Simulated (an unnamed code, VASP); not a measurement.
# Cross-check of ZrSiTe between VASP and the unnamed code

Aim: how closely do two programs agree when they are given the same cell, functional and k mesh? The structure shown is the end of the unnamed-code relaxation below.

Calculated with the unnamed code; plane waves, with VASP 6.6.1 beside it; single point at LDA and single point at PBEsol.

## (1) The structure

The structure is tetragonal, space group P4/nmm (No. 129). Conventional cell: a = 3.690 Å, b = 3.690 Å, c = 9.560 Å, α = 90.00°, β = 90.00°, γ = 90.00°. Nearest to Zr lie 4 Si at 2.80 Å and 4 Te at 2.91 Å. Nearest to Si lie 4 Si at 2.61 Å and 4 Zr at 2.80 Å. Nearest to Te lie 4 Zr at 2.91 Å. Farther neighbours and most contacts between anions are not listed.

## (2) the unnamed code: relaxation, LDA

The unnamed code runs on its default PAW (the set named soft_2) files.

This run makes the geometry at which the two programs are then compared.

Contents of input.yaml:

```yaml
crystal:
  lattice:
    - [3.69, 0.0, 0.0]
    - [0.0, 3.69, 0.0]
    - [0.0, 0.0, 9.56]
  atoms:
    - { symbol: Zr, position: [0.0, 0.5, 0.23] }
    - { symbol: Zr, position: [0.5, 0.0, 0.77] }
    - { symbol: Si, position: [0.0, 0.0, 0.0] }
    - { symbol: Si, position: [0.5, 0.5, 0.0] }
    - { symbol: Te, position: [0.0, 0.5, 0.64] }
    - { symbol: Te, position: [0.5, 0.0, 0.36] }
hamiltonian:
  xc: lda
kpoints:
  mp_grid: { grid: [10, 10, 4] }
scf:
  occupations: { method: fermi_dirac, width: 0.05 }
  convergence: { dr2_threshold: 1.0e-09 }
relax:
  max_steps: 40
  f_tol: 0.005
```

On the command line:

```console
$ dft run input.yaml --threads 2 --pin off --max-ram 4096MiB --backend cpu --events-out ev --progress --plain --runs-dir out
```

Numbers of over 12 decimals in the logs are rounded to 6 here.

Log:

```text
Engine: dft, aarch64-unknown-linux-gnu
Pseudopotentials: kind: paw
Pseudopotential: Zr, paw, valence charge 12, recommended cutoff 420 eV (normal), Zr.paw
Pseudopotential: Si, paw, valence charge 4, recommended cutoff 420 eV (normal), Si.paw
Pseudopotential: Te, paw, valence charge 16, recommended cutoff 420 eV (normal), Te.paw
Functional definition: SPW92
  exchange = slater_x
  correlation = pw_c
Crystal: 6 atoms, lattice volume = 130.170 Å³
Basis set: ecut = 420 eV, 2511 PW (Γ)
Bands: 39, of which v1, the nominal top of the filled ones, is band 32 counted from 1 (31 counted from 0)
Symmetry: 16 space group operations
Space group: P4/nmm (ITA 129), of the structure as read, at distance tolerance 5.1e-5 Å
k-points: 63 of 400
Non-local potential: Zr, projectors of the file, l = 0: 3, l = 1: 2, l = 2: 2, l = 3: 2
Non-local potential: Si, projectors of the file, l = 0: 2, l = 1: 2, l = 2: 2
Non-local potential: Te, projectors of the file, l = 0: 2, l = 1: 2, l = 2: 2, l = 3: 2
PAW form: soft (Blöchl's): semilocal exchange-correlation on the pseudo side does not see the compensation charge
PAW frozen core: Zr, regenerated for the run's functional, and the local potential with it (the file was generated under x = pbe(κ = 0.804, μ = 0.219515), c = pbe(β = 0.066725))
PAW frozen core: Si, regenerated for the run's functional, and the local potential with it (the file was generated under x = pbe(κ = 0.804, μ = 0.219515), c = pbe(β = 0.066725))
PAW frozen core: Te, regenerated for the run's functional, and the local potential with it (the file was generated under x = pbe(κ = 0.804, μ = 0.219515), c = pbe(β = 0.066725))
PAW one-centre angular grid: Zr, 590 points (default); XC on 64 Gauss nodes
PAW one-centre angular grid: Si, 110 points (default); XC on 64 Gauss nodes
PAW one-centre angular grid: Te, 590 points (default); XC on 64 Gauss nodes
Initial density: superposition of atomic densities (neutral atoms: chi_scale 0, normalization atom), corrected by the library's trained network
Initial wavefunctions: pseudopotential atomic-orbital guess
Functional: x = slater, c = lda
SCF iter   1: F=—  HF=-23031.835306 eV  |F-HF|=—  |Δ(HF+E_count)|=         —  Δρ=5.74e-3  dr2=5.47e-2  ethr=1.77e-3  ⟨swp⟩=7.2  Hψ=11280  notcnv=0  defer=3
preconditioner: auto → Kerker (q_TF=auto, 2.424 Å⁻¹)  [metal: Δε(μ)=0.117 eV  Ē_g=6.800 eV  σ=0.050 eV  W_gap=0.46  n_scr=30 (ndim 8)  ℏωp=17.2 eV  f_vac=0.000  D(μ)=0.87/eV (n_scr^D=2)]
SCF iter   2: F=—  HF=-23031.830573 eV  |F-HF|=—  |Δ(HF+E_count)|=   4.73e-3  Δρ=3.21e-3  dr2=2.53e-2  ethr=8.54e-5  ⟨swp⟩=1.5  Hψ=3013  notcnv=0  defer=14
SCF iter   3: F=—  HF=-23031.827667 eV  |F-HF|=—  |Δ(HF+E_count)|=   2.91e-3  Δρ=4.87e-4  dr2=2.26e-3  ethr=3.95e-5  ⟨swp⟩=2.0  Hψ=2712  notcnv=0  defer=14
SCF iter   4: F=—  HF=-23031.827341 eV  |F-HF|=—  |Δ(HF+E_count)|=   3.26e-4  Δρ=2.24e-4  dr2=1.27e-4  ethr=3.53e-6  ⟨swp⟩=2.0  Hψ=2880  notcnv=0  defer=14
SCF iter   5: F=—  HF=-23031.827321 eV  |F-HF|=—  |Δ(HF+E_count)|=   1.97e-5  Δρ=7.82e-5  dr2=3.51e-5  ethr=1.99e-7  ⟨swp⟩=3.0  Hψ=4301  notcnv=0  defer=14
SCF iter   6: F=—  HF=-23031.827316 eV  |F-HF|=—  |Δ(HF+E_count)|=   5.03e-6  Δρ=2.36e-5  dr2=2.50e-6  ethr=5.48e-8  ⟨swp⟩=2.0  Hψ=2926  notcnv=0  defer=14
SCF iter   7: F=—  HF=-23031.827315 eV  |F-HF|=—  |Δ(HF+E_count)|=   1.52e-6  Δρ=6.47e-6  dr2=9.55e-8  ethr=3.91e-9  ⟨swp⟩=2.0  Hψ=3019  notcnv=0  defer=15
SCF iter   8: F=—  HF=-23031.827315 eV  |F-HF|=—  |Δ(HF+E_count)|=   2.15e-8  Δρ=1.98e-6  dr2=1.19e-8  ethr=1.49e-10  ⟨swp⟩=2.2  Hψ=4125  notcnv=0  defer=15
SCF iter   9: F=-23031.827315 eV  HF=-23031.827315 eV  |F-HF|=1.38e-10  |Δ(HF+E_count)|=   2.26e-9  Δρ=3.74e-7  dr2=2.52e-10  ethr=1.56e-12  ⟨swp⟩=3.2  Hψ=9868  notcnv=0
SCF 1 converged in 9 iterations: F = -23031.827315 eV  dr2 = 2.52e-10
  greatest PAW one-centre occupation: 0.999 electrons in one spin orbital (limit 2), on the Te atom at site 5 (counted from 0), in its partial waves of l = 2
relax step   1: F+E_penalty+E_count = -23031.82731478 eV  Δ(F+E_penalty+E_count) = +0.000e0 eV  max|allowed force component| = 9.934e-1 eV/Å  Δτ_max = 0.0000 Å  (9 SCF iters, accepted)
[...]
relax step   2: F+E_penalty+E_count = -23031.74259261 eV  Δ(F+E_penalty+E_count) = +8.472e-2 eV  max|allowed force component| = 1.708e0 eV/Å  Δτ_max = 0.1948 Å  (10 SCF iters, rejected (line search))
[...]
relax step   3: F+E_penalty+E_count = -23031.91112894 eV  Δ(F+E_penalty+E_count) = -8.381e-2 eV  max|allowed force component| = 7.303e-2 eV/Å  Δτ_max = 0.0940 Å  (9 SCF iters, accepted)
[...]
relax step   4: F+E_penalty+E_count = -23031.91161201 eV  Δ(F+E_penalty+E_count) = -4.831e-4 eV  max|allowed force component| = 1.177e-2 eV/Å  Δτ_max = 0.0076 Å  (8 SCF iters, accepted)
[...]
relax step   5: F+E_penalty+E_count = -23031.91163299 eV  Δ(F+E_penalty+E_count) = -2.098e-5 eV  max|allowed force component| = 2.149e-4 eV/Å  Δτ_max = 0.0019 Å  (6 SCF iters, accepted)
NSCF: frozen V_eff on 63 k-points
the band table was solved once a step of the walk had ended and its energy, with any forces and stress, was formed, with the checks that follow a solve (10407 applications of the Hamiltonian). They found nothing against the state; the energy, forces and stress were not computed again (output.eigenvalues in the input reference)
SCF converged after 6 iterations
Free energy (F): -23031.911633 eV
Harris-Foulkes:  -23031.911633 eV  (|F-HF|=8.73e-11)
Internal energy: -23031.902265 eV  (E = F + TS)
E sigma→0 (E₀):  -23031.906949 eV
Entropy (-TS):   -0.009368 eV (-1.561 meV/atom)
Fermi energy:    11.828182 eV
--- Per-component energies (eV) ---
  E_band       = -621.182092
  E_kinetic    = 1117.528533
  E_local      = -4083.619398  (includes V_loc(G=0)·N_el)
  E_nonlocal   = -388.030833
  E_hartree    = 2181.907522
  E_xc         = -682.976391
  E_vxc        = -691.466771  (∫ρ·V_xc dr)
  E_paw        = -15691.472645  (= ΣΔE_a)
  E_vpaw       = -939.408326  (= ΣTr[D̂ρ^β])
  E_aug_tail   = -0.000323  (compensation charges beyond the density's cutoff)
  E_ewald      = -5487.505515
  E_core_change = 2.266786  (= ΣΔE_core)
  E_smearing   = -0.009368  (= −TS)
  E_closure    = 0.000000  (closes the sum)
  Σ components = -23031.911633   (vs F -23031.911633, Δ=0.00e0)
--- Forces (eV/Å), atoms counted from 1 ---
  atom   1  Zr     0.00000000     0.00000000     0.00017853
  atom   2  Zr     0.00000000     0.00000000    -0.00017853
  atom   3  Si     0.00000000     0.00000000     0.00000000
  atom   4  Si     0.00000000     0.00000000     0.00000000
  atom   5  Te    -0.00000000     0.00000000     0.00021487
  atom   6  Te     0.00000000     0.00000000    -0.00021487
  max |Σ_I F_I| component: 4.34e-19 eV/Å
--- Band table (eV; the first three rows and the last of 63) ---
  k-point 0: bands = [... 28 lower, 10.5275, 10.7733, 10.8214, 10.8214, 12.9305, 13.1820, 13.6798, 13.8008, ... 3 higher]
  k-point 1: bands = [... 28 lower, 10.3186, 10.4605, 11.0406, 11.0406, 12.9756, 12.9925, 13.6815, 13.7989, ... 3 higher]
  k-point 2: bands = [... 28 lower, 10.1845, 10.1845, 11.1827, 11.1827, 12.9582, 13.0224, 13.5105, 13.6833, ... 3 higher]
  k-point 62: bands = [... 28 lower, 9.4527, 9.4527, 10.2572, 10.2572, 12.8316, 12.8316, 15.0925, 15.0925, ... 3 higher]
--- Relaxed structure (5 steps of the walk, 4 accepted, 0 SCFs on fresh bases) ---
  F+E_penalty+E_count = -23031.91163299 eV   max|allowed force component| = 2.149e-4 eV/Å
  atoms:
    - { symbol: Zr, position: [0, 0.5, 0.220855] }
    - { symbol: Zr, position: [0.5, 0, 0.779145] }
    - { symbol: Si, position: [0, 0, 0] }
    - { symbol: Si, position: [0.5, 0.5, 0] }
    - { symbol: Te, position: [0, 0.5, 0.644980] }
    - { symbol: Te, position: [0.5, 0, 0.355020] }
```

Wall time 35 s (2 threads of Arm Neoverse V2, shared host); peak memory 0.56 GiB.

Reading the cycles: dr2 is the Hartree energy of the density residual (eV), the measure of convergence; HF is the Harris–Foulkes estimate of the energy, which meets the free energy F at convergence.

## (3) VASP: single point, LDA

The same cell, functional (in two slightly different forms), mesh and smearing now go to VASP, with its own data sets and cutoff.

Lines of VASP's logs that name or quote its potential files are left out.

Contents of INCAR:

```
SYSTEM = ZrSiTe
PREC = Accurate
ENCUT = 400
EDIFF = 1E-06
NELM = 100
ISMEAR = -1
SIGMA = 0.05
LREAL = .FALSE.
ALGO = Normal
GGA = CA
NBANDS = 28
LORBIT = 11
LWAVE = .FALSE.
LCHARG = .FALSE.
KPAR = 2
ISIF = 2
```

Contents of POSCAR:

```
ZrSiTe
1.0
    3.6900000000      0.0000000000      0.0000000000
    0.0000000000      3.6900000000      0.0000000000
    0.0000000000      0.0000000000      9.5600000000
Zr Si Te
2 2 2
Direct
    0.0000000000      0.5000000000      0.2208549423
    0.5000000000      0.0000000000      0.7791450577
    0.0000000000      0.0000000000      0.0000000000
    0.5000000000      0.5000000000      0.0000000000
    0.0000000000      0.5000000000      0.6449804863
    0.5000000000      0.0000000000      0.3550195137
```

Contents of KPOINTS:

```
Automatic mesh
0
Gamma
10 10 4
0 0 0
```

The projector-augmented-wave data sets are Zr_sv, Si and Te (LDA family, release 64).

On the command line:

```console
$ mpirun -np 2 vasp_std
```

Log:

```text
[banner, memory and clock lines left out]
running    2 mpi-ranks, on    1 nodes
 distrk:  each k-point on    1 cores,    2 groups
 distr:  one band on    1 cores,    1 groups

 POSCAR found type information on POSCAR ZrSiTe
 POSCAR found :  3 types and       6 ions
 LDA part: xc-table for (Slater(with rela. corr.)+CA(PZ))
 , standard interpolation
 POSCAR, INCAR and KPOINTS ok, starting setup
 FFT: planning ... GRIDC
 FFT: planning ... GRID_SOFT
 FFT: planning ... GRID
 WAVECAR not read
 entering main loop
       N       E                     dE             d eps       ncg     rms          rms(c)
DAV:   1     0.272397624100E+03    0.27240E+03   -0.18106E+04  3544   0.116E+03
DAV:   2    -0.225743166995E+02   -0.29497E+03   -0.28997E+03  4316   0.315E+02
DAV:   3    -0.442571287214E+02   -0.21683E+02   -0.21477E+02  5900   0.677E+01
DAV:   4    -0.456579305513E+02   -0.14008E+01   -0.13987E+01  5112   0.162E+01
DAV:   5    -0.457231471157E+02   -0.65217E-01   -0.65207E-01  5272   0.285E+00    0.205E+01
DAV:   6    -0.434793008210E+02    0.22438E+01   -0.90395E+00  4152   0.137E+01    0.843E+00
DAV:   7    -0.434251455130E+02    0.54155E-01   -0.96957E-01  5292   0.428E+00    0.297E+00
DAV:   8    -0.434054125343E+02    0.19733E-01   -0.99138E-02  4704   0.147E+00    0.106E+00
DAV:   9    -0.434033674664E+02    0.20451E-02   -0.14617E-02  4712   0.556E-01    0.560E-01
DAV:  10    -0.434035682496E+02   -0.20078E-03   -0.53859E-03  4656   0.404E-01    0.140E-01
DAV:  11    -0.434032039516E+02    0.36430E-03   -0.15386E-03  4240   0.196E-01    0.390E-02
DAV:  12    -0.434032109412E+02   -0.69897E-05   -0.11175E-04  5412   0.450E-02    0.217E-02
DAV:  13    -0.434032109181E+02    0.23100E-07   -0.47717E-06  3832   0.114E-02
   1 F= -.43403211E+02 E0= -.43398502E+02  d E =-.941723E-02
```

OUTCAR, selected parts (step 3):

```text
ion  position               nearest neighbor table
   1  0.000  0.500  0.221-   3 2.80   4 2.80   3 2.80   4 2.80   6 2.91   6 2.91   6 2.91   6 2.91

  LATTYP: Found a simple tetragonal cell.
 ALAT       =     3.6900000000
 C/A-ratio  =     2.5907859079

 Subroutine GETGRP returns: Found 16 space group operations
 (whereof  8 operations were pure point group operations)

The static configuration has the point symmetry D_2d.
 The point group associated with its full space group is D_4h.

 Found     63 irreducible k-points:

   k-points           NKPTS =     63   k-points in BZ     NKDIM =     63   number of bands    NBANDS=     28

   dimension x,y,z NGX =    24 NGY =   24 NGZ =   64
   dimension x,y,z NGXF=    48 NGYF=   48 NGZF=  128

   ENCUT  =  400.0 eV  29.40 Ry    5.42 a.u.   6.02  6.02 15.59*2*pi/ulx,y,z

   NELECT =      44.0000    total number of electrons

 k-points in reciprocal lattice and weights: Automatic mesh
   0.00000000  0.00000000  0.00000000       0.003
   0.10000000  0.00000000  0.00000000       0.010
   0.20000000  0.00000000  0.00000000       0.010
   0.30000000  0.00000000  0.00000000       0.010
   0.40000000  0.00000000  0.00000000       0.010
   0.50000000  0.00000000  0.00000000       0.005
   0.10000000  0.10000000  0.00000000       0.010
   0.20000000  0.10000000  0.00000000       0.020
   0.30000000  0.10000000  0.00000000       0.020
[...]
0.50000000  0.40000000  0.50000000       0.010
   0.50000000  0.50000000  0.50000000       0.003

 average (electrostatic) potential at core
       1 -74.8715       2 -74.8715       3 -82.0315       4 -82.0315       5 -86.3907
       6 -86.3907

 E-fermi :   8.6082

 k-point     1 :       0.0000    0.0000    0.0000
  band No.  band energies     occupation
    ...
     18       7.3105      2.00000
     19       7.3105      2.00000
     20       7.5515      2.00000
     21       7.6025      2.00000
     22       7.6025      2.00000
     23       9.7085      0.00000
     24       9.9767      0.00000
     25      10.4483      0.00000
     26      10.5695      0.00000
     27      10.7985      0.00000
    ...

 k-point     2 :       0.1000    0.0000    0.0000
  band No.  band energies     occupation
    ...
     18       7.0642      2.00000
     19       7.2443      2.00000
     20       7.5075      2.00000
     21       7.5515      2.00000
     22       7.8411      2.00000
     23      10.0066      0.00000
     24      10.0928      0.00000
     25      10.1647      0.00000
     26      10.3851      0.00000
     27      10.6408      0.00000
    ...

 k-point     3 :       0.2000    0.0000    0.0000
  band No.  band energies     occupation
    ...
     18       7.0778      2.00000
     19       7.1973      2.00000
     20       7.3810      2.00000
     21       7.4924      2.00000
     22       8.0561      1.99997
     23       9.6528      0.00000
     24       9.8316      0.00000
     25      10.3097      0.00000
     26      10.8711      0.00000
     27      10.9002      0.00000
    ...

  Total       -2.7051677     -2.7051677     -2.0126574      0.0000000      0.0000000      0.0000000
  in kB      -33.2961595    -33.2961595    -24.7724986      0.0000000      0.0000000      0.0000000
  external PRESSURE =     -30.4549392 kB  Pullay stress =       0.0000000 kB

  energy-cutoff  :      400.00
  volume of cell :      130.17
      direct lattice vectors                 reciprocal lattice vectors
     3.690000000  0.000000000  0.000000000     0.271002710  0.000000000  0.000000000
     0.000000000  3.690000000  0.000000000     0.000000000  0.271002710  0.000000000
     0.000000000  0.000000000  9.560000000     0.000000000  0.000000000  0.104602510

 POSITION                                       TOTAL-FORCE (eV/Angst)
 -----------------------------------------------------------------------------------
      0.00000      1.84500      2.11137        -0.000000      0.000000      0.007067
      1.84500      0.00000      7.44863         0.000000     -0.000000     -0.007067
      0.00000      0.00000      0.00000         0.000000      0.000000      0.000000
      1.84500      1.84500      0.00000        -0.000000     -0.000000      0.000000
      0.00000      1.84500      6.16601         0.000000      0.000000     -0.020393
      1.84500      0.00000      3.39399         0.000000     -0.000000      0.020393
 -----------------------------------------------------------------------------------
    total drift:                                0.000000      0.000000      0.000000

  FREE ENERGIE OF THE ION-ELECTRON SYSTEM (eV)
  ---------------------------------------------------
  free  energy   TOTEN  =       -43.4032109181 eV

  energy  without entropy=      -43.3937936871  energy(sigma->0) =      -43.39850230

 total charge
# of ion       s       p       d       tot
------------------------------------------
    1        2.156   5.979   1.709   9.844
    2        2.156   5.979   1.709   9.844
    3        0.767   0.881   0.000   1.648
    4        0.767   0.881   0.000   1.648
    5        1.370   2.079   0.044   3.493
    6        1.370   2.079   0.044   3.493
--------------------------------------------------
tot          8.586  17.879   3.506  29.972

[... 3 further parts left out ...]
```

The run ends at a pressure of -3.05 GPa, with forces up to 0.020 eV/Å.

## (4) Comparison

Known differences besides the potentials themselves: the two LDA forms differ slightly; the data sets hold 64 valence electrons in the unnamed code (default PAW (the set named soft_2) files) and 44 in VASP; the cutoff is 420 eV in the unnamed code and 400 eV in VASP; VASP's log shows a relativistic correction to its local exchange, the unnamed code's none. Total energies have different zeros and are not compared.

At this near-relaxed geometry the largest component of a force difference is 21 meV/Å.

[end of part 1 of 2]

[Lines on the potential files, build, host, timing and source positions are cut from VASP's logs without a mark.]

[Logs are printed without paths, hosts, clocks, repeated set-up lines and the standing remarks that a program may print on its own settings, such as how far it seeks lower states.]

[Hosts, paths, dates, database ids (printed as entryN), source tags and the programs' standing remarks are cut or masked in the printed files.]
